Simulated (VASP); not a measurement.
# InSi11HN16 (a cell with a defect) in VASP: further runs

InSi11HN16 (a cell with a defect) is run at these levels: PBE; tasks: single point.

Everything below comes from runs of VASP 6.6.1. Logs are shortened: lines on timing, memory, paths and dates and some standing lists are left out, and cuts for length are marked.

**1. The cell of the first run**

The cell holds a defect, 29 atoms: a = 7.663 Å, b = 7.663 Å, c = 5.852 Å, α = 90.00°, β = 90.00°, γ = 120.00°.

**2. Single point, PBE, collinear spin**

Input file INCAR:

```
SYSTEM = InSi11HN16
ALGO = Normal
EDIFF = 1E-6
ENCUT = 520
GGA = PE
GGA_COMPAT = .FALSE.
ISIF = 2
ISMEAR = -1
ISPIN = 2
LASPH = .TRUE.
LCHARG = .FALSE.
LORBIT = 11
LREAL = .FALSE.
LWAVE = .FALSE.
MAGMOM = 0 0 0.01 0 0 0 0 0.01 0 0 0 0 0 0.07 0 0.01 0 0.01 0 0 0 0.07 0.01 0 0 0.15 0 0 0.38
NBANDS = 93
NELECT = 139.0
NELM = 200
NUPDOWN = 1.0
PREC = Accurate
SIGMA = 0.01
```

Input file KPOINTS:

```
k-points
0
G
  1 1 1
  0 0 0
```

Input file POSCAR:

```
InSi11HN16
1.0
    7.6633883346      0.0000000000      0.0000000000
   -3.8316941673      6.6366889768      0.0000000000
    0.0000000000      0.0000000000      5.8522779955
Si N In H
11 16 1 1
Direct
    0.2251396696      0.8164245409      0.3741071681
    0.3888710527      0.2191542717      0.1272523526
    0.8111969275      0.5891450632      0.1267086284
    0.1616968158      0.3981206769      0.3651505299
    0.5818846883      0.7570361043      0.3760483665
    0.7490516103      0.1658763014      0.1263174657
    0.2252887132      0.8166589892      0.8769443873
    0.8441910496      0.6029682876      0.6274680728
    0.1621404959      0.3986359493      0.8846619219
    0.5817693836      0.7565226187      0.8742143218
    0.7727779632      0.1651586531      0.6272521802
    0.3229088373      0.6554233124      0.3679433943
    0.6504845587      0.3270766696      0.1312937960
    0.9625178984      0.6871236314      0.3622096391
    0.3081464295      0.9630322434      0.1258093322
    0.6536777244      0.6899664500      0.1253937141
    0.2988504654      0.2870474788      0.3450027068
    0.0065774182      0.3371396331      0.1242386243
    0.6943247802      0.0202508702      0.3763815877
    0.3232260798      0.6559515472      0.8783978793
    0.7145042250      0.3483339889      0.6349050287
    0.9630184302      0.6891588516      0.8915663571
    0.2901133793      0.9381411055      0.6256296313
    0.6600508084      0.6860163596      0.6250464857
    0.3020583058      0.2909494657      0.9094711434
    0.0341565095      0.3096912847      0.6250056730
    0.6937129705      0.0193650017      0.8762649060
    0.4163244174      0.2448977385      0.6267077507
    1.0597943460      0.5596716372      0.6258001256
```

Potentials or basis: VASP PAW PBE potentials, release 64 (Si, N, In_d, H).

The run is started by

```sh
cat potpaw_PBE.64/Si/POTCAR potpaw_PBE.64/N/POTCAR potpaw_PBE.64/In_d/POTCAR potpaw_PBE.64/H/POTCAR > POTCAR
mpirun -np 1 vasp_gam > vasp.out
```

OUTCAR:

```text
SYSTEM = InSi11HN16
   EDIFF = 1E-6
   ENCUT = 520
   GGA = PE
   ISIF = 2
   ISMEAR = -1
   ISPIN = 2
   LASPH = .TRUE.
   LORBIT = 11
   LREAL = .FALSE.
   NELECT = 139.0
   NELM = 200
   NUPDOWN = 1.0
   PREC = Accurate

 ion  position               nearest neighbor table
   1  0.225  0.816  0.374-  23 1.68  12 1.73  14 1.74  15 1.75   7 2.91   8 2.94   7 2.94   5 2.99
                             4 2.99   2 3.05   3 3.11  28 3.21
   2  0.389  0.219  0.127-  17 1.65  25 1.65  15 1.74  13 1.75  28 2.93  28 2.94   6 2.99   4 3.04
                             1 3.05   9 3.05   3 3.06   7 3.06
   3  0.811  0.589  0.127-  14 1.71  22 1.72  16 1.73  13 1.75   8 2.93   8 2.94   5 3.02  10 3.03
                             6 3.03   2 3.06   1 3.11   7 3.12
   4  0.162  0.398  0.365-  17 1.65  12 1.73  18 1.75  26 1.75   9 2.81   1 2.99   5 3.01  11 3.02
                             2 3.04   9 3.04   6 3.08  28 3.13
   5  0.582  0.757  0.376-  16 1.73  12 1.73  19 1.75  24 1.76  10 2.92  10 2.94   1 2.99   4 3.01
                             3 3.02  11 3.08   6 3.10
   6  0.749  0.166  0.126-  18 1.74  13 1.74  19 1.76  27 1.76  11 2.93  11 2.94   2 2.99   3 3.03
                             4 3.08   9 3.09   5 3.10  10 3.10
   7  0.225  0.817  0.877-  23 1.68  20 1.73  22 1.74  15 1.75   1 2.91   8 2.93   1 2.94  10 2.99
                             9 2.99   2 3.06   3 3.12  28 3.20
   8  0.844  0.603  0.627-  21 1.69  22 1.75  14 1.75  24 1.82  29 1.84   7 2.93   3 2.93   1 2.94
                             3 2.94  28 3.05  11 3.12  10 3.14
   9  0.162  0.399  0.885-  25 1.65  20 1.73  18 1.75  26 1.75   4 2.81   7 2.99  11 3.01  10 3.01
[... 8 lines left out ...]
  15  0.308  0.963  0.126-   2 1.74   1 1.75   7 1.75
  16  0.654  0.690  0.125-   3 1.73   5 1.73  10 1.73
  17  0.299  0.287  0.345-   2 1.65   4 1.65  28 1.98
[... 8 lines left out ...]
  26  0.034  0.310  0.625-  11 1.74   4 1.75   9 1.75
  27  0.694  0.019  0.876-  11 1.75  10 1.75   6 1.76
  28  0.416  0.245  0.627-  17 1.98  25 1.98  21 2.01  23 2.05   2 2.93   2 2.94   8 3.05  11 3.08
                             9 3.12   4 3.13   7 3.20   1 3.21
  29  0.060  0.560  0.626-   8 1.84

  LATTYP: Found a hexagonal cell.
 ALAT       =     7.6633883346
 C/A-ratio  =     0.7636671587

  Lattice vectors:

 A1 = (   7.6633883346,   0.0000000000,   0.0000000000)
 A2 = (  -3.8316941673,   6.6366889768,   0.0000000000)
 A3 = (   0.0000000000,   0.0000000000,   5.8522779955)

Analysis of symmetry for initial positions (statically):
=====================================================================
 Subroutine PRICEL returns:
 Original cell was already a primitive cell.

 Routine SETGRP: Setting up the symmetry group for a
 hexagonal supercell.

[... 204 lines left out ...]
  ext. energy  EPLUGINS =         0.00000000
  ---------------------------------------------------
  free energy    TOTEN  =      -209.55537195 eV

  energy without entropy =     -209.55537195  energy(sigma->0) =     -209.55537195

 E-fermi :   7.0329     XC(G=0): -10.9127

 val. band max:        7.1617217718   @ k =   0.0000   0.0000   0.0000
 cond. band min:       8.2364731761   @ k =   0.0000   0.0000   0.0000
 fundamental gap:      1.0747514043
 Fermi energy:         7.4240943781

 spin component 1

 k-point     1 :       0.0000    0.0000    0.0000
  band No.  band energies     occupation
      1     -11.2939      1.00000
      2     -10.0349      1.00000
      3      -9.7055      1.00000
      4      -9.3209      1.00000
      5      -9.2250      1.00000
      6      -9.0595      1.00000
[... 73 lines left out ...]
     80      13.0111      0.00000
     81      13.3454      0.00000
 Fermi energy:         7.0329493875

 spin component 2

 k-point     1 :       0.0000    0.0000    0.0000
  band No.  band energies     occupation
      1     -11.2465      1.00000
      2      -9.9539      1.00000
      3      -9.6927      1.00000
      4      -9.2401      1.00000
      5      -9.1992      1.00000
      6      -9.0463      1.00000
[... 73 lines left out ...]
     80      13.0627      0.00000
     81      13.4376      0.00000
 [bands above 81 left out]

------------------------ aborting loop because EDIFF is reached ----------------------------------------

  FORCE on cell =-STRESS in cart. coord.  units (eV):
  Direction    XX          YY          ZZ          XY          YZ          ZX
  --------------------------------------------------------------------------------------
  -------------------------------------------------------------------------------------
  Total       29.4461231     19.3247946     53.2924457     -2.0572047     -0.1158452     -0.0058980
  in kB      158.5044499    104.0227243    286.8659402    -11.0736515     -0.6235790     -0.0317481
  external PRESSURE =     183.1310381 kB  Pullay stress =       0.0000000 kB

 VOLUME and BASIS-vectors are now :
 -----------------------------------------------------------------------------
  energy-cutoff  :      520.00
  volume of cell :      297.64
      direct lattice vectors                 reciprocal lattice vectors
     7.663388335  0.000000000  0.000000000     0.130490581  0.075338772  0.000000000
    -3.831694167  6.636688977  0.000000000     0.000000000  0.150677545  0.000000000
     0.000000000  0.000000000  5.852277995     0.000000000  0.000000000  0.170873633

 POSITION                                       TOTAL-FORCE (eV/Angst)
 -----------------------------------------------------------------------------------
     -1.40296      5.41836      2.18938        -0.069519      0.249341      0.190749
      2.14034      1.45446      0.74472        -0.232836      0.071876     -0.046960
      3.95909      3.90997      0.74153         0.096566      0.264323      0.014879
     -0.28633      2.64220      2.13696        -0.022660     -0.133015     -0.164176
      1.55848      5.02421      2.20074         0.262718     -0.164757     -0.214775
      5.10469      1.10087      0.73924         0.232165     -0.263918     -0.023234
[... 21 lines left out ...]
      2.25208      1.62531      3.66767         0.179952     -0.061314      0.028585
     -1.68626      3.71437      3.66236        -0.162026      0.034366      0.015659
 -----------------------------------------------------------------------------------
    total drift:                               -0.000076     -0.000699      0.000690

  FREE ENERGIE OF THE ION-ELECTRON SYSTEM (eV)
  ---------------------------------------------------
  free  energy   TOTEN  =      -209.5553719549 eV

  energy  without entropy=     -209.5553719549  energy(sigma->0) =     -209.55537195

 total charge

# of ion       s       p       d       tot
------------------------------------------
    1        0.668   0.998   0.000   1.666
    2        0.697   1.045   0.000   1.742
    3        0.685   0.991   0.000   1.676
    4        0.675   1.009   0.000   1.685
    5        0.665   0.968   0.000   1.633
    6        0.666   0.955   0.000   1.621
[... 21 lines left out ...]
   28        0.780   1.050  10.111  11.941
   29        0.482   0.017   0.000   0.499
--------------------------------------------------
tot         28.076  56.023  10.111  94.211

 magnetization (x)

# of ion       s       p       d       tot
------------------------------------------
    1        0.001  -0.001   0.000   0.000
    2       -0.000   0.001   0.000   0.001
    3        0.007   0.011   0.000   0.018
    4        0.000  -0.001   0.000  -0.000
    5       -0.000   0.002   0.000   0.002
    6        0.000  -0.000   0.000   0.000
[... 21 lines left out ...]
   28        0.002   0.004   0.001   0.006
   29        0.221   0.003   0.000   0.224
--------------------------------------------------
tot          0.266   0.306   0.001   0.573
```

OSZICAR:

```text
N       E                     dE             d eps       ncg     rms          rms(c)
DAV:   1     0.170403396539E+04    0.17040E+04   -0.70733E+04   372   0.160E+03
DAV:   2     0.699328588444E+01   -0.16970E+04   -0.15962E+04   500   0.420E+02
DAV:   3    -0.234454583479E+03   -0.24145E+03   -0.23458E+03   425   0.172E+02
DAV:   4    -0.246670802418E+03   -0.12216E+02   -0.12090E+02   480   0.435E+01
DAV:   5    -0.247084489488E+03   -0.41369E+00   -0.41228E+00   496   0.783E+00    0.440E+01
DAV:   6    -0.209487827497E+03    0.37597E+02   -0.12997E+02   568   0.489E+01    0.215E+01
DAV:   7    -0.209704053384E+03   -0.21623E+00   -0.12607E+01   488   0.114E+01    0.957E+00
DAV:   8    -0.209556716243E+03    0.14734E+00   -0.78379E-01   568   0.393E+00    0.501E+00
DAV:   9    -0.209543077836E+03    0.13638E-01   -0.18031E-01   456   0.182E+00    0.182E+00
DAV:  10    -0.209550838317E+03   -0.77605E-02   -0.21333E-02   512   0.583E-01    0.878E-01
DAV:  11    -0.209553286673E+03   -0.24484E-02   -0.49751E-03   488   0.284E-01    0.580E-01
DAV:  12    -0.209554934046E+03   -0.16474E-02   -0.17461E-03   480   0.197E-01    0.150E-01
DAV:  13    -0.209555281523E+03   -0.34748E-03   -0.75625E-04   520   0.101E-01    0.559E-02
DAV:  14    -0.209555333301E+03   -0.51778E-04   -0.69791E-05   456   0.376E-02    0.386E-02
DAV:  15    -0.209555361838E+03   -0.28537E-04   -0.51572E-05   496   0.267E-02    0.216E-02
DAV:  16    -0.209555368339E+03   -0.65010E-05   -0.60675E-06   424   0.111E-02    0.815E-03
DAV:  17    -0.209555371260E+03   -0.29207E-05   -0.26822E-06   360   0.577E-03    0.392E-03
DAV:  18    -0.209555371955E+03   -0.69498E-06   -0.70190E-07   320   0.343E-03
   1 F= -.20955537E+03 E0= -.20955537E+03  d E =-.606327E-11  mag=     1.0000
```

It took 2.3 min on 1 thread of Intel Xeon 8481C, shared host; peak memory 0.54 GiB.

Results:

```yaml
Free_energy: -209.5554 eV
Largest_force: 1.082 eV/Å
Net_moment: 1.00 μB per cell
Site_moments: Si +0.00, +0.02, -0.00, +0.01 (each value once); N +0.00, +0.06, -0.00, +0.01, +0.14 (each value once); In +0.01; H +0.22 μB
Valence_electrons_inside_the_program's_atomic_spheres: Si 1.67, 1.74, 1.68, 1.69, 1.63, 1.62, 1.64 (each value once); N 3.98, 3.96, 4.02, 3.94, 3.99, 3.91, 4.01 (each value once); In 11.94; H 0.50
```

Forces in eV/Å, atoms in the order of the input:
```
Si  -0.070  0.249  0.191
Si  -0.233  0.072 -0.047
Si   0.097  0.264  0.015
Si  -0.023 -0.133 -0.164
Si   0.263 -0.165 -0.215
Si   0.232 -0.264 -0.023
Si  -0.056  0.262 -0.132
Si   0.365  0.411 -0.060
Si  -0.001 -0.093  0.135
Si   0.251 -0.159  0.257
Si  -0.088 -0.414 -0.039
N   -0.020 -0.002  0.151
N   -0.331 -0.122 -0.087
N   -0.284 -0.166  0.494
N    0.173 -0.624 -0.030
N   -0.463  0.373  0.024
N   -0.240 -0.029  0.260
N    0.069  0.258  0.101
N    0.083  0.548  0.164
N   -0.051 -0.048  0.014
N    0.606  0.004 -0.176
N   -0.281 -0.155 -0.475
N   -0.173 -1.068 -0.041
N   -0.340  0.253  0.025
N   -0.166 -0.037 -0.338
N    0.550  0.272  0.043
N    0.110  0.536 -0.092
In   0.180 -0.061  0.029
H   -0.162  0.034  0.016
```

Caveat: the k points lie up to 1.07 Å⁻¹ apart, too coarse for converged energies, forces and pressures; the cell carries a net charge on a neutralising background, which shifts energy and pressure; the cell is charged against a uniform background, so pressure and absolute levels hang on convention; spin-orbit coupling is left out, which moves the levels of the heavy elements; the total moment is fixed, so each spin has its own Fermi level and the state may be an excited one.

**3. Single point, PBE**

Input file INCAR:

```
SYSTEM = InSi11HN16
ALGO     = Normal         ! electronic algorithm
EDIFF    = 1E-6           ! SCF threshold, eV
ENCUT    = 520            ! plane-wave cutoff, eV
GGA      = PE             ! functional
GGA_COMPAT= .False.      
ISIF     = 2              ! what is computed and relaxed
ISMEAR   = 0              ! smearing method
LASPH    = .True.         ! aspherical terms in the spheres
LCHARG   = .False.        ! write CHGCAR
LREAL    = .False.        ! projectors in reciprocal space
LWAVE    = .False.        ! write WAVECAR
NBANDS   = 89             ! bands
NELM     = 120            ! most SCF steps
PREC     = Accurate       ! precision mode
SIGMA    = 0.01           ! smearing width, eV
```

Input file KPOINTS:

```
Automatic mesh
0
Gamma
  1 1 1
  0.25 0.25 0.25
```

Input file POSCAR:

```
InSi11HN16
1.0
    7.6633883346      0.0000000000      0.0000000000
   -3.8316941673      6.6366889768      0.0000000000
    0.0000000000      0.0000000000      5.8522779955
Si N In H
11 16 1 1
Direct
    0.2292743166      0.8196943655      0.3724115923
    0.3822077621      0.2170219867      0.1268206284
    0.8173069016      0.5875050859      0.1259804926
    0.1666749223      0.4059471509      0.3545492416
    0.5872449938      0.7631965650      0.3716766742
    0.7485934537      0.1709722161      0.1251755063
    0.2295012091      0.8201305222      0.8763277188
    0.8313571228      0.6073721190      0.6265362456
    0.1671630539      0.4067660673      0.8931935263
    0.5866051347      0.7623667595      0.8762792618
    0.7578584894      0.1635059728      0.6260703563
    0.3286924193      0.6597089570      0.3652692689
    0.6449854738      0.3276881600      0.1305677437
    0.9664646286      0.6738555690      0.3712113861
    0.3072304937      0.9630259763      0.1247309128
    0.6640733394      0.6957880021      0.1242223446
    0.2795465459      0.2720574946      0.3459979906
    0.0052563400      0.3473319948      0.1231137768
    0.6993863482      0.0258525970      0.3746290178
    0.3284672443      0.6601851667      0.8786156706
    0.7078570431      0.3516893322      0.6330730518
    0.9670178136      0.6769972248      0.8813059366
    0.2980863062      0.9391066968      0.6243692006
    0.6598941717      0.6930019350      0.6238462174
    0.2856176670      0.2786310793      0.9072828210
    0.0331232481      0.3442102787      0.6238969540
    0.6984671702      0.0248798258      0.8757529305
    0.4091613205      0.2439239309      0.6256399585
    1.0126226785      0.4672747379      0.6243844036
```

Potentials or basis: VASP PAW PBE potentials, release 64 (Si, N, In_d, H).

The run is started by

```sh
cat potpaw_PBE.64/Si/POTCAR potpaw_PBE.64/N/POTCAR potpaw_PBE.64/In_d/POTCAR potpaw_PBE.64/H/POTCAR > POTCAR
mpirun -np 1 vasp_std > vasp.out
```

Run time: 5.5 min. Hardware: 1 thread of Intel Xeon (Emerald Rapids), shared host; peak memory 0.5 GiB.

It converged, with:

```
Free energy            : -223.8504 eV
Pressure               : 12.5 GPa
Largest force          : 0.218 eV/Å
Band gap on the k mesh : 5.00 eV
```

Forces on the atoms (eV/Å):
```
Si  -0.056 -0.100  0.029
Si  -0.081  0.087 -0.046
Si  -0.012 -0.051  0.015
Si   0.014  0.011  0.003
Si   0.011 -0.088  0.008
Si   0.090  0.121 -0.009
Si  -0.070 -0.046  0.048
Si   0.019 -0.055 -0.019
Si   0.048  0.013 -0.030
Si   0.035 -0.079  0.024
Si   0.101  0.078 -0.056
N   -0.025 -0.019  0.064
N    0.075 -0.009 -0.075
N    0.076  0.134  0.068
N    0.008 -0.110 -0.027
N   -0.014  0.021  0.028
N    0.032  0.056 -0.066
N   -0.159 -0.118  0.091
N   -0.014  0.050  0.048
N   -0.028 -0.030  0.072
N   -0.013  0.026 -0.101
N    0.081  0.054 -0.124
N    0.028 -0.059 -0.021
N   -0.039  0.031  0.043
N    0.063 -0.016 -0.016
N   -0.158 -0.056  0.030
N    0.008  0.069  0.024
In  -0.019  0.024  0.007
H   -0.001  0.060 -0.012
```

Stress tensor (GPa, compression positive):
```
14.02 -2.63  0.02
-2.63 10.90 -0.06
 0.02 -0.06 12.65
```

Levels at points of the mesh, in eV from the valence-band top:
```csv
k point,band 65,band 66,band 67,band 68,band 69,band 70,band 71,band 72,band 73,band 74
"(0.25, 0.25, 0.25)",-0.75,-0.59,-0.46,-0.18,-0.07,5.07,5.29,5.45,5.53,5.65
```

Caveat: spin-orbit coupling is left out, which moves the levels of the heavy elements.
